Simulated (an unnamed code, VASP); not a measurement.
# BAs in two plane-wave programs

Aim: how closely do two programs agree when they are given the same cell, functional and k mesh?

Method: plane waves, with VASP 6.6.1 beside it; band structure at HSE06 and band structure at r2SCANh, in the unnamed code.

## Step 1: The structure

Symmetry: F-43m, No. 216, cubic system. The conventional cell has a = 4.777 Å, b = 4.777 Å, c = 4.777 Å, α = 90.00°, β = 90.00°, γ = 90.00°. Nearest to B lie 4 As at 2.07 Å. As has 4 B at 2.07 Å nearest. Farther neighbours are not listed.

## Step 2: VASP: band structure, HSE06

Levels along a path test the potential and the projectors away from the mesh points.

Lines of VASP's logs that name or quote its potential files are left out.

File INCAR:

```
SYSTEM = BAs
PREC = Accurate
ENCUT = 420
EDIFF = 1E-06
NELM = 100
ISMEAR = 0
SIGMA = 0.02
LREAL = .FALSE.
ALGO = Normal
LHFCALC = .TRUE.
AEXX = 0.25
GGA = PE
HFSCREEN = 0.2
LASPH = .TRUE.
NBANDS = 10
PRECFOCK = Fast
LORBIT = 11
LWAVE = .FALSE.
LCHARG = .FALSE.
KPAR = 4
```

File POSCAR:

```
BAs
1.0
    0.0000000000      2.3885000000      2.3885000000
    2.3885000000      0.0000000000      2.3885000000
    2.3885000000      2.3885000000      0.0000000000
B As
1 1
Direct
    0.0000000000      0.0000000000      0.0000000000
    0.2500000000      0.2500000000      0.2500000000
```

File KPOINTS:

```
Automatic mesh
0
Gamma
5 5 5
0 0 0
```

File KPOINTS_OPT:

```
Line mode
6
Line-mode
Reciprocal
  0.00000000   0.00000000   0.00000000 GAMMA
  0.50000000   0.00000000   0.50000000 X

  0.50000000   0.00000000   0.50000000 X
  0.50000000   0.25000000   0.75000000 W

  0.50000000   0.25000000   0.75000000 W
  0.37500000   0.37500000   0.75000000 K

  0.37500000   0.37500000   0.75000000 K
  0.00000000   0.00000000   0.00000000 GAMMA

  0.00000000   0.00000000   0.00000000 GAMMA
  0.50000000   0.50000000   0.50000000 L

  0.50000000   0.50000000   0.50000000 L
  0.62500000   0.25000000   0.62500000 U

  0.62500000   0.25000000   0.62500000 U
  0.50000000   0.25000000   0.75000000 W

  0.50000000   0.25000000   0.75000000 W
  0.50000000   0.50000000   0.50000000 L

  0.50000000   0.50000000   0.50000000 L
  0.37500000   0.37500000   0.75000000 K

  0.62500000   0.25000000   0.62500000 U
  0.50000000   0.00000000   0.50000000 X
```

Potentials, in the order of the species: B and As (PBE family, release 64).

Command:

```console
$ mpirun -np 4 vasp_std
```

Numbers of over 12 decimals in the logs are rounded to 6 here.

Log:

```text
[banner, memory and clock lines left out]
running    4 mpi-ranks, on    1 nodes
 distrk:  each k-point on    1 cores,    4 groups
 distr:  one band on    1 cores,    1 groups

 POSCAR found type information on POSCAR B As
 POSCAR found :  2 types and       2 ions
 LDA part: xc-table for (Slater+PW92), standard interpolation
 found WAVECAR, reading the header
 POSCAR, INCAR and KPOINTS ok, starting setup
 FFT: planning ... GRIDC
 FFT: planning ... GRID_SOFT
 FFT: planning ... GRID
 reading WAVECAR
 the WAVECAR file was read successfully
 initial charge from wavefunction
 entering main loop
       N       E                     dE             d eps       ncg     rms          rms(c)
DAV:   1    -0.132393270405E+02   -0.13239E+02   -0.48211E-01   210   0.499E+00    0.250E+00
DAV:   2    -0.132410799138E+02   -0.17529E-02   -0.45861E-03   222   0.508E-01    0.163E+00
DAV:   3    -0.132403117216E+02    0.76819E-03   -0.72055E-04   218   0.172E-01    0.952E-01
DAV:   4    -0.132400770404E+02    0.23468E-03   -0.14612E-04   214   0.812E-02    0.547E-01
DAV:   5    -0.132399942229E+02    0.82818E-04   -0.31837E-05   224   0.384E-02    0.311E-01
DAV:   6    -0.132399666221E+02    0.27601E-04   -0.12035E-05   218   0.218E-02    0.176E-01
DAV:   7    -0.132399588377E+02    0.77845E-05   -0.37252E-06   224   0.128E-02    0.992E-02
DAV:   8    -0.132399564980E+02    0.23397E-05   -0.10160E-06   112   0.745E-03    0.563E-02
DAV:   9    -0.132399560826E+02    0.41540E-06   -0.38904E-07   112   0.473E-03
   1 F= -.13239956E+02 E0= -.13239956E+02  d E =-.212398E-39
 Start KPOINTS_OPT (optional k-point list driver)
k-point batch [1-10\60]
       N       E                     dE             ncg
DAV:   1     0.149790311848E+03   -0.22117E+04      200
DAV:   2    -0.782169707708E+02   -0.22801E+03      302
DAV:   3    -0.903041913187E+02   -0.12087E+02      254
DAV:   4    -0.903951618709E+02   -0.90971E-01      264
DAV:   5    -0.903959346270E+02   -0.77276E-03      274
DAV:   6    -0.903959363886E+02   -0.17616E-05      250
DAV:   7    -0.903959363948E+02   -0.61274E-08      242
[...]
k-point batch [51-60\60]
       N       E                     dE             ncg
DAV:   1     0.442494910710E+02   -0.31620E+04      200
DAV:   2    -0.154712826230E+03   -0.19896E+03      262
DAV:   3    -0.163389066570E+03   -0.86762E+01      252
DAV:   4    -0.163464819252E+03   -0.75753E-01      284
DAV:   5    -0.163465087899E+03   -0.26865E-03      260
DAV:   6    -0.163465088260E+03   -0.36063E-06      254
```

From OUTCAR (step 2):

```text
ion  position               nearest neighbor table
   1  0.000  0.000  0.000-   2 2.07   2 2.07   2 2.07   2 2.07
   2  0.250  0.250  0.250-   1 2.07   1 2.07   1 2.07   1 2.07

  LATTYP: Found a face centered cubic cell.
 ALAT       =     4.7770000000

 Subroutine GETGRP returns: Found 24 space group operations
 (whereof 24 operations were pure point group operations)

The static configuration has the point symmetry T_d .

 Found     10 irreducible k-points:

   k-points           NKPTS =     10   k-points in BZ     NKDIM =    125   number of bands    NBANDS=     10

   dimension x,y,z NGX =    24 NGY =   24 NGZ =   24
   dimension x,y,z NGXF=    48 NGYF=   48 NGZF=   48

   ENCUT  =  420.0 eV  30.87 Ry    5.56 a.u.   5.64  5.64  5.64*2*pi/ulx,y,z

   NELECT =       8.0000    total number of electrons

 k-points in reciprocal lattice and weights: Automatic mesh
   0.00000000  0.00000000  0.00000000       0.008
   0.20000000  0.00000000  0.00000000       0.064
   0.40000000  0.00000000  0.00000000       0.064
   0.20000000  0.20000000  0.00000000       0.048
   0.40000000  0.20000000  0.00000000       0.192
  -0.40000000  0.20000000  0.00000000       0.192
  -0.20000000  0.20000000  0.00000000       0.096
   0.40000000  0.40000000  0.00000000       0.048
  -0.40000000  0.40000000  0.00000000       0.096
  -0.40000000  0.40000000  0.20000000       0.192

  exchange ACFDT corr.  =         0.00000000  see jH, gK, PRB 81, 115126

 average (electrostatic) potential at core
       1 -23.8329       2 -45.0716

 E-fermi :   5.8882

 k-point     1 :       0.0000    0.0000    0.0000
  band No.  band energies     occupation
      1     -11.2483      2.00000
      2       5.7058      2.00000
      3       5.7058      2.00000
      4       5.7058      2.00000
      5       9.8454      0.00000
      6       9.8454      0.00000
      7       9.8454      0.00000
      8      11.6202      0.00000
      9      16.3598      0.00000
    ...

 k-point     2 :       0.2000    0.0000    0.0000
  band No.  band energies     occupation
      1     -10.5324      2.00000
      2       1.6303      2.00000
      3       4.7706      2.00000
      4       4.7706      2.00000
      5       9.8417      0.00000
      6      11.0406      0.00000
      7      11.0406      0.00000
      8      14.1608      0.00000
      9      17.9258      0.00000
    ...

 k-point     3 :       0.4000    0.0000    0.0000
  band No.  band energies     occupation
      1      -8.6594      2.00000
      2      -3.0214      2.00000
      3       3.8422      2.00000
      4       3.8422      2.00000
      5       9.3670      0.00000
      6      11.4751      0.00000
      7      11.4751      0.00000
      8      15.7870      0.00000
      9      19.0806      0.00000
    ...

  energy-cutoff  :      420.00
  volume of cell :       27.25
      direct lattice vectors                 reciprocal lattice vectors
     0.000000000  2.388500000  2.388500000    -0.209336404  0.209336404  0.209336404
     2.388500000  0.000000000  2.388500000     0.209336404 -0.209336404  0.209336404
     2.388500000  2.388500000  0.000000000     0.209336404  0.209336404 -0.209336404

 POSITION                                       TOTAL-FORCE (eV/Angst)
 -----------------------------------------------------------------------------------
      0.00000      0.00000      0.00000        -0.000000     -0.000000     -0.000000
      1.19425      1.19425      1.19425         0.000000      0.000000      0.000000
 -----------------------------------------------------------------------------------
    total drift:                                0.000000      0.000000      0.000000

  FREE ENERGIE OF THE ION-ELECTRON SYSTEM (eV)
  ---------------------------------------------------
  free  energy   TOTEN  =       -13.2399560826 eV

  energy  without entropy=      -13.2399560826  energy(sigma->0) =      -13.23995608

 total charge
# of ion       s       p       d       tot
------------------------------------------
    1        0.652   1.179   0.000   1.831
    2        1.184   1.705   0.092   2.981
--------------------------------------------------
tot          1.836   2.883   0.092   4.812

[... 3 further parts left out ...]
```

Spin-orbit coupling is off here; it would split degenerate levels, and it lifts a valence top of As p states by about 0.1 eV.

## Step 3: unnamed code: band structure, HSE06

The unnamed code runs on its default PAW (the set named soft_2) files.

The same cell, functional, mesh and smearing now go to the unnamed code, which takes its cutoff from its data sets.

File input.yaml:

```yaml
crystal:
  lattice:
    - [0.0, 2.3885, 2.3885]
    - [2.3885, 0.0, 2.3885]
    - [2.3885, 2.3885, 0.0]
  atoms:
    - { symbol: B, position: [0.0, 0.0, 0.0] }
    - { symbol: As, position: [0.25, 0.25, 0.25] }
hamiltonian:
  xc: { exchange: pbe, correlation: pbe, exx: { coeff: 0.25, omega: 0.2 } }
  pseudopotentials: { kind: paw }
kpoints:
  mp_grid: { grid: [5, 5, 5] }
  band_path:
    path:
      - [0.0, 0.0, 0.0]
      - [0.4, 0.0, 0.4]
      - [0.5, 0.0, 0.5]
      - [0.5, 0.2, 0.7]
      - [0.4, 0.35, 0.75]
      - [0.15, 0.15, 0.3]
      - [0.2, 0.2, 0.2]
      - [0.55, 0.4, 0.55]
      - [0.6, 0.25, 0.65]
      - [0.5, 0.25, 0.75]
      - [0.5, 0.5, 0.5]
      - [0.375, 0.375, 0.75]
      - [0.5, 0.0, 0.5]
    npoints: 1
scf:
  occupations: { method: gaussian, width: 0.02 }
  n_extra_bands: 7
output:
  forces: true
  stress: true
  eigenvalues: true
  write_density: true
  write_potential: true
  elf: true
  volumetric_format: npy
```

Command:

```console
$ dft run input.yaml --threads 4 --pin off --max-ram 9216MiB --backend cpu --events-out ev --progress --plain --runs-dir out
```

Log:

```text
Warning: output.stress: scf.convergence.dr2_threshold = 1e-7 eV (the SCF's general default) is looser than the 2e-10 eV advised for a printed stress (1e-10 eV for each atom of the cell: 2). What an SCF threshold leaves in a stress goes as its square root, and in the free energy as the threshold itself, and one threshold admits the most on a small cell: [figures from the program's tests cut] Set scf.convergence.dr2_threshold to 2e-10 eV or tighter. The threshold is an SCF's pass mark: one that does not reach it within its budget of iterations ends unconverged, or closes short of it on a stop that the run arms, and scf.convergence.dr2_threshold's page says what that costs each kind of run
Warning: output.stress: scf.exx.energy_threshold = 1e-6 eV is looser than the 2e-8 eV advised for a stress under a hybrid functional (1e-8 eV for each atom of the cell: 2). Every SCF of the exchange loop can meet its threshold on dr2 while the loop round them stops early: no threshold on dr2 bounds what that leaves in the stress. Set scf.exx.energy_threshold to 2e-8 eV or tighter. The threshold is the loop's pass mark: a loop that does not reach it within its budget of cycles ends unconverged, and scf.exx.energy_threshold's page has the law
scf.n_extra_bands = 7 over 9 filled bands (N_el = 18.0): the run solves 16 bands
Engine: dft, x86_64-unknown-linux-gnu
Pseudopotentials: kind: paw
Pseudopotential: B, paw, valence charge 3, recommended cutoff 420 eV (normal), B.paw
Pseudopotential: As, paw, valence charge 15, recommended cutoff 420 eV (normal), As.paw
Functional definition: unnamed
  parameter a_1 = 0.25
  parameter omega_1 = 0.2/angstrom
  exchange = pbe_x + (-a_1)*pbe_x_sr(omega_1) + a_1*exact_x_sr(omega_1)
  correlation = pbe_c
Crystal: 2 atoms, lattice volume = 27.252 Å³
Basis set: ecut = 420 eV, 531 PW (Γ), exchange–correlation on 48×48×48 points (8 copies of the dense FFT grid, shifted against one another)
Bands: 16, of which v1, the nominal top of the filled ones, is band 9 counted from 1 (8 counted from 0)
Symmetry: 24 space group operations
Space group: F-43m (ITA 216), of the structure as read, at distance tolerance 3.0e-5 Å
k-points: 10 of 125 (time reversal used)
Non-local potential: B, projectors of the file, l = 0: 2, l = 1: 2, l = 2: 1
Non-local potential: As, projectors of the file, l = 0: 2, l = 1: 2, l = 2: 3, l = 3: 1
PAW form: soft (Blöchl's): semilocal exchange-correlation on the pseudo side does not see the compensation charge
PAW frozen core: B, regenerated for the run's functional, and the local potential with it (the file was generated under x = pbe(κ = 0.804, μ = 0.219515), c = pbe(β = 0.066725))
PAW frozen core: As, regenerated for the run's functional, and the local potential with it (the file was generated under x = pbe(κ = 0.804, μ = 0.219515), c = pbe(β = 0.066725))
PAW one-centre angular grid: B, 110 points (default); XC on 64 Gauss nodes
PAW one-centre angular grid: As, 590 points (default); XC on 64 Gauss nodes
Initial density: superposition of atomic densities (neutral atoms: chi_scale 0, normalization atom), corrected by the library's trained network
Initial wavefunctions: pseudopotential atomic-orbital guess
Functional: x = pbe(κ = 0.804, μ = 0.219515), c = pbe(β = 0.066725), warm-up for x = pbe(κ = 0.804, μ = 0.219515) + 0.25 (exact − pbe) at short range (hse, ω = 0.2 Å⁻¹), c = pbe(β = 0.066725)
SCF iter   1: F=—  HF=-5012.043349 eV  |F-HF|=—  |Δ(HF+E_count)|=         —  Δρ=1.25e-3  dr2=3.29e-4  ethr=1.77e-3  ⟨swp⟩=9.5  Hψ=740  notcnv=0
preconditioner: auto → none  [insulator: Δε(μ)=1.183 eV  Ē_g=15.620 eV  σ=0.020 eV  W_gap=1.00  n_scr=8 (ndim 8)  ℏωp=20.1 eV  f_vac=0.001  D(μ)=0.00/eV (n_scr^D=0)]
SCF iter   2: F=-5012.043480 eV  HF=-5012.043440 eV  |F-HF|=4.02e-5  |Δ(HF+E_count)|=   9.07e-5  Δρ=5.70e-4  dr2=6.85e-5  ethr=1.83e-6  ⟨swp⟩=4.4  Hψ=439  notcnv=0  defer=1
SCF 1 stopped early in 2 iterations: F = -5012.043480 eV  dr2 = 6.85e-5
  greatest PAW one-centre occupation: 0.999 electrons in one spin orbital (limit 2), on the As atom at site 1 (counted from 0), in its partial waves of l = 2
Initial density: handed on by an earlier stage of this run
Initial wavefunctions: those handed on with the density
Functional: x = pbe(κ = 0.804, μ = 0.219515) + 0.25 (exact − pbe) at short range (hse, ω = 0.2 Å⁻¹), c = pbe(β = 0.066725)
Exchange kernel: α = 0.2500, screened, ω = 0.2000 Å⁻¹, Wigner–Seitz truncation, v(0) = 1111.5688 eV·Å³, q-mesh 5×5×5, nearest image of the exchange supercell L = 16.89 Å, pair-density grid 15×15×15, without the augmentation charges, whose exchange is taken in its separable form by FFT convolution over the k-point mesh (sized by the pseudopotential files, 20×20×20 at the most), smooth part of the exact exchange by density-matrix convolution
Frozen-core exchange: fock
SCF iter   1: F=—  HF=-5013.448395 eV  |F-HF|=—  |Δ(HF+E_count)|=         —  Δρ=6.60e-3  dr2=6.61e-3  ethr=3.80e-6  ⟨swp⟩=5.4  Hψ=693  notcnv=0
preconditioner: auto → none  [insulator: Δε(μ)=1.816 eV  Ē_g=17.428 eV  σ=0.020 eV  W_gap=1.00  n_scr=8 (ndim 8)  ℏωp=20.1 eV  f_vac=0.001  D(μ)=0.00/eV (n_scr^D=0)]
SCF iter   2: F=—  HF=-5013.440678 eV  |F-HF|=—  |Δ(HF+E_count)|=   7.72e-3  Δρ=3.04e-3  dr2=1.77e-3  ethr=3.80e-6  ⟨swp⟩=4.0  Hψ=510  notcnv=0
SCF iter   3: F=—  HF=-5013.440354 eV  |F-HF|=—  |Δ(HF+E_count)|=   3.24e-4  Δρ=1.31e-3  dr2=3.65e-4  ethr=3.80e-6  ⟨swp⟩=2.9  Hψ=321  notcnv=0
SCF iter   4: F=—  HF=-5013.443892 eV  |F-HF|=—  |Δ(HF+E_count)|=   3.54e-3  Δρ=1.04e-3  dr2=1.07e-4  ethr=8.77e-7  ⟨swp⟩=3.8  Hψ=428  notcnv=0
SCF iter   5: F=—  HF=-5013.443835 eV  |F-HF|=—  |Δ(HF+E_count)|=   5.76e-5  Δρ=3.99e-4  dr2=1.69e-5  ethr=5.88e-7  ⟨swp⟩=2.0  Hψ=250  notcnv=0
iter 6 solved again at ethr=2.95e-9 eV; its pass at ethr=8.52e-8 eV (dr2=5.31e-7 eV) is discarded
SCF iter   6: F=-5013.443825 eV  HF=-5013.443826 eV  |F-HF|=4.81e-7  |Δ(HF+E_count)|=   9.24e-6  Δρ=6.92e-5  dr2=2.12e-6  ethr=2.95e-9  ⟨swp⟩=2.1  Hψ=606  notcnv=0  defer=1
SCF 2 stopped early in 6 iterations: F = -5013.443825 eV  dr2 = 2.12e-6
hybrid outer 1: dexx = +4.087e-3 eV, tail = 5.26e-5 eV
Exchange kernel: α = 0.2500, screened, ω = 0.2000 Å⁻¹, Wigner–Seitz truncation, v(0) = 1111.5688 eV·Å³, q-mesh 5×5×5, nearest image of the exchange supercell L = 16.89 Å, pair-density grid 15×15×15, without the augmentation charges, whose exchange is taken in its separable form by FFT convolution over the k-point mesh (sized by the pseudopotential files, 20×20×20 at the most), smooth part of the exact exchange by density-matrix convolution
Frozen-core exchange: fock
SCF iter   1: F=—  HF=-5013.444077 eV  |F-HF|=—  |Δ(HF+E_count)|=         —  Δρ=1.01e-4  dr2=1.68e-6  ethr=1.46e-6  ⟨swp⟩=3.1  Hψ=332  notcnv=0
preconditioner: auto → none  [insulator: Δε(μ)=1.857 eV  Ē_g=17.434 eV  σ=0.020 eV  W_gap=1.00  n_scr=8 (ndim 8)  ℏωp=20.1 eV  f_vac=0.001  D(μ)=0.00/eV (n_scr^D=0)]
SCF iter   2: F=—  HF=-5013.444077 eV  |F-HF|=—  |Δ(HF+E_count)|=   1.37e-7  Δρ=1.67e-5  dr2=7.82e-8  ethr=7.94e-9  ⟨swp⟩=4.0  Hψ=386  notcnv=0
SCF iter   3: F=—  HF=-5013.444078 eV  |F-HF|=—  |Δ(HF+E_count)|=   4.69e-7  Δρ=1.05e-5  dr2=1.89e-8  ethr=1.42e-10  ⟨swp⟩=4.0  Hψ=406  notcnv=0
SCF iter   4: F=-5013.444078 eV  HF=-5013.444078 eV  |F-HF|=1.01e-9  |Δ(HF+E_count)|=   1.92e-9  Δρ=3.39e-6  dr2=1.93e-9  ethr=8.98e-11  ⟨swp⟩=2.1  Hψ=264  notcnv=0
SCF 3 converged in 4 iterations: F = -5013.444078 eV  dr2 = 1.93e-9
  Residual-converged pass: ⟨swp⟩=2.8  Hψ=341  notcnv=0  max |occ|·‖R‖ = 2.2e-6 eV (tolerance 2.4e-6 eV)  dr2=1.93e-9  dr2_onsite=2.89e-10  max |Δocc| = 0.0e0
hybrid outer 2: dexx = +6.529e-7 eV, tail = 2.37e-8 eV, Δε = 2.69e-3 eV (about 1.06e-4 eV left of the loop's levels)
NSCF: frozen V_eff on 13 k-points
hybrid SCF converged: 2 outer / 10 inner (+2 warm-up), last move |dexx| = 6.53e-7 eV, tail = 2.37e-8 eV
Stability not checked: this state was not tested for a lower state beside it, because the functional holds exact exchange (a hybrid, or Hartree-Fock), whose exchange loop this test does not read (fock_operator; see scf.lower_state_search)
Free energy (F): -5013.444078 eV
Frozen-core exchange: fock
Harris-Foulkes:  -5013.444078 eV  (|F-HF|=1.01e-9)
Internal energy: -5013.444078 eV  (E = F + TS)
E sigma→0 (E₀):  -5013.444078 eV
Fermi energy:    11.662941 eV
--- Per-component energies (eV) ---
  E_band       = -257.235586
  E_kinetic    = 151.224551
  E_local      = -1693.688837  (includes V_loc(G=0)·N_el)
  E_nonlocal   = -658.794780
  E_hartree    = 941.009647
  E_xc         = -90.191647
  E_vxc        = -94.602665  (∫ρ·V_xc dr)
  E_exx        = -66.983461  (= α·E_x^exact, valence–valence)
  E_paw        = -1869.471854  (= ΣΔE_a)
  E_vpaw       = 290.573069  (= ΣTr[D̂ρ^β])
  E_aug_tail   = 0.000007  (compensation charges beyond the density's cutoff)
  E_ewald      = -1725.774997
  E_core_change = -0.772710  (= ΣΔE_core)
  E_smearing   = -0.000000  (= −TS)
  E_closure    = 0.000003  (closes the sum)
  Σ components = -5013.444078   (vs F -5013.444078, Δ=0.00e0)
--- Forces (eV/Å), atoms counted from 1 ---
  atom   1  B      0.00000000    -0.00000000     0.00000000
  atom   2  As     0.00000000    -0.00000000     0.00000000
  max |Σ_I F_I| component: 4.85e-16 eV/Å
--- Stress (GPa, compression-positive) ---
       -0.343163       0.000000      -0.000000
        0.000000      -0.343163       0.000000
       -0.000000       0.000000      -0.343163
  P = ⅓ Tr σ = -0.3432 GPa (-3.432 kbar)
--- Band table (eV; the first three rows and the last of 10) ---
  k-point 0: bands = [... 5 lower, -6.2176, 10.7345, 10.7345, 10.7345, 14.8778, 14.8778, 14.8778, 16.6397, ... 3 higher]
  k-point 1: bands = [... 5 lower, -5.5011, 6.6530, 9.7965, 9.7965, 14.8688, 16.0785, 16.0785, 19.1841, ... 3 higher]
  k-point 2: bands = [... 5 lower, -3.6233, 1.9965, 8.8660, 8.8660, 14.3930, 16.5168, 16.5168, 20.8030, ... 3 higher]
  k-point 9: bands = [... 5 lower, -2.0677, 2.2731, 4.7711, 6.2100, 16.0916, 17.0329, 17.9318, 21.8383, ... 3 higher]
```

It took 14 s on 4 threads of Intel Xeon Platinum 8488C (Sapphire Rapids), shared host; peak memory 0.69 GiB; 48 s of CPU time.

## Step 4: Comparison

Known differences besides the PAW data sets themselves: exact exchange at q = 0 is treated differently, which shows on coarse meshes; VASP keeps PBE cores, the unnamed code makes them for the functional; the data sets hold 18 valence electrons in the unnamed code (default PAW (the set named soft_2) files) and 8 in VASP; VASP takes a coarser grid for exact exchange (PRECFOCK = Fast). Total energies have different zeros and are not compared.

Both answers:

```csv
quantity,unnamed code,VASP,difference
gap over the path points (eV),1.857,1.865,-0.008
```

Levels at points of the path, from each program's valence-band top (eV; 3 filled, then empty):

| k (reciprocal lattice) | unnamed code | VASP |
| --- | --- | --- |
| 0.000 0.000 0.000 | 0.00 0.00 0.00 4.14 4.14 4.14 | 0.00 0.00 0.00 4.14 4.14 4.14 |
| 0.400 0.000 0.400 | -8.10 -4.22 -4.22 1.86 3.01 11.93 | -8.09 -4.21 -4.21 1.86 3.01 11.88 |
| 0.500 0.000 0.500 | -9.49 -4.47 -4.47 2.10 2.17 13.03 | -9.48 -4.46 -4.46 2.11 2.18 12.97 |
| 0.500 0.200 0.700 | -9.05 -5.84 -5.56 5.43 5.87 9.05 | -9.04 -5.83 -5.55 5.42 5.86 9.02 |
| 0.400 0.350 0.750 | -9.06 -6.47 -3.99 3.04 6.60 10.28 | -9.05 -6.45 -3.98 3.05 6.60 10.24 |
| 0.150 0.150 0.300 | -4.41 -3.09 -0.77 4.96 5.30 6.08 | -4.41 -3.09 -0.77 4.96 5.29 6.07 |
| 0.200 0.200 0.200 | -4.08 -0.94 -0.94 4.13 5.34 5.34 | -4.08 -0.94 -0.94 4.14 5.33 5.33 |
| 0.550 0.400 0.550 | -9.43 -3.90 -2.56 4.11 6.29 6.97 | -9.41 -3.89 -2.56 4.11 6.28 6.95 |
| 0.600 0.250 0.650 | -9.06 -6.47 -3.99 3.04 6.60 10.28 | -9.05 -6.45 -3.98 3.05 6.60 10.24 |
| 0.500 0.250 0.750 | -8.99 -5.98 -5.66 6.21 7.19 7.72 | -8.98 -5.96 -5.65 6.20 7.19 7.71 |

Among the levels compared (up to four filled and three empty ones at each point), filled levels agree within 14 meV and empty ones within 56 meV.

[end of part 1 of 2]

[Lines on the potential files, build, host, timing and source positions are cut from VASP's logs without a mark.]

[Logs are printed without paths, hosts, clocks, repeated set-up lines and the standing remarks that a program may print on its own settings, such as how far it seeks lower states.]

[Hosts, paths, dates, database ids (printed as entryN), source tags and the programs' standing remarks are cut or masked in the printed files.]
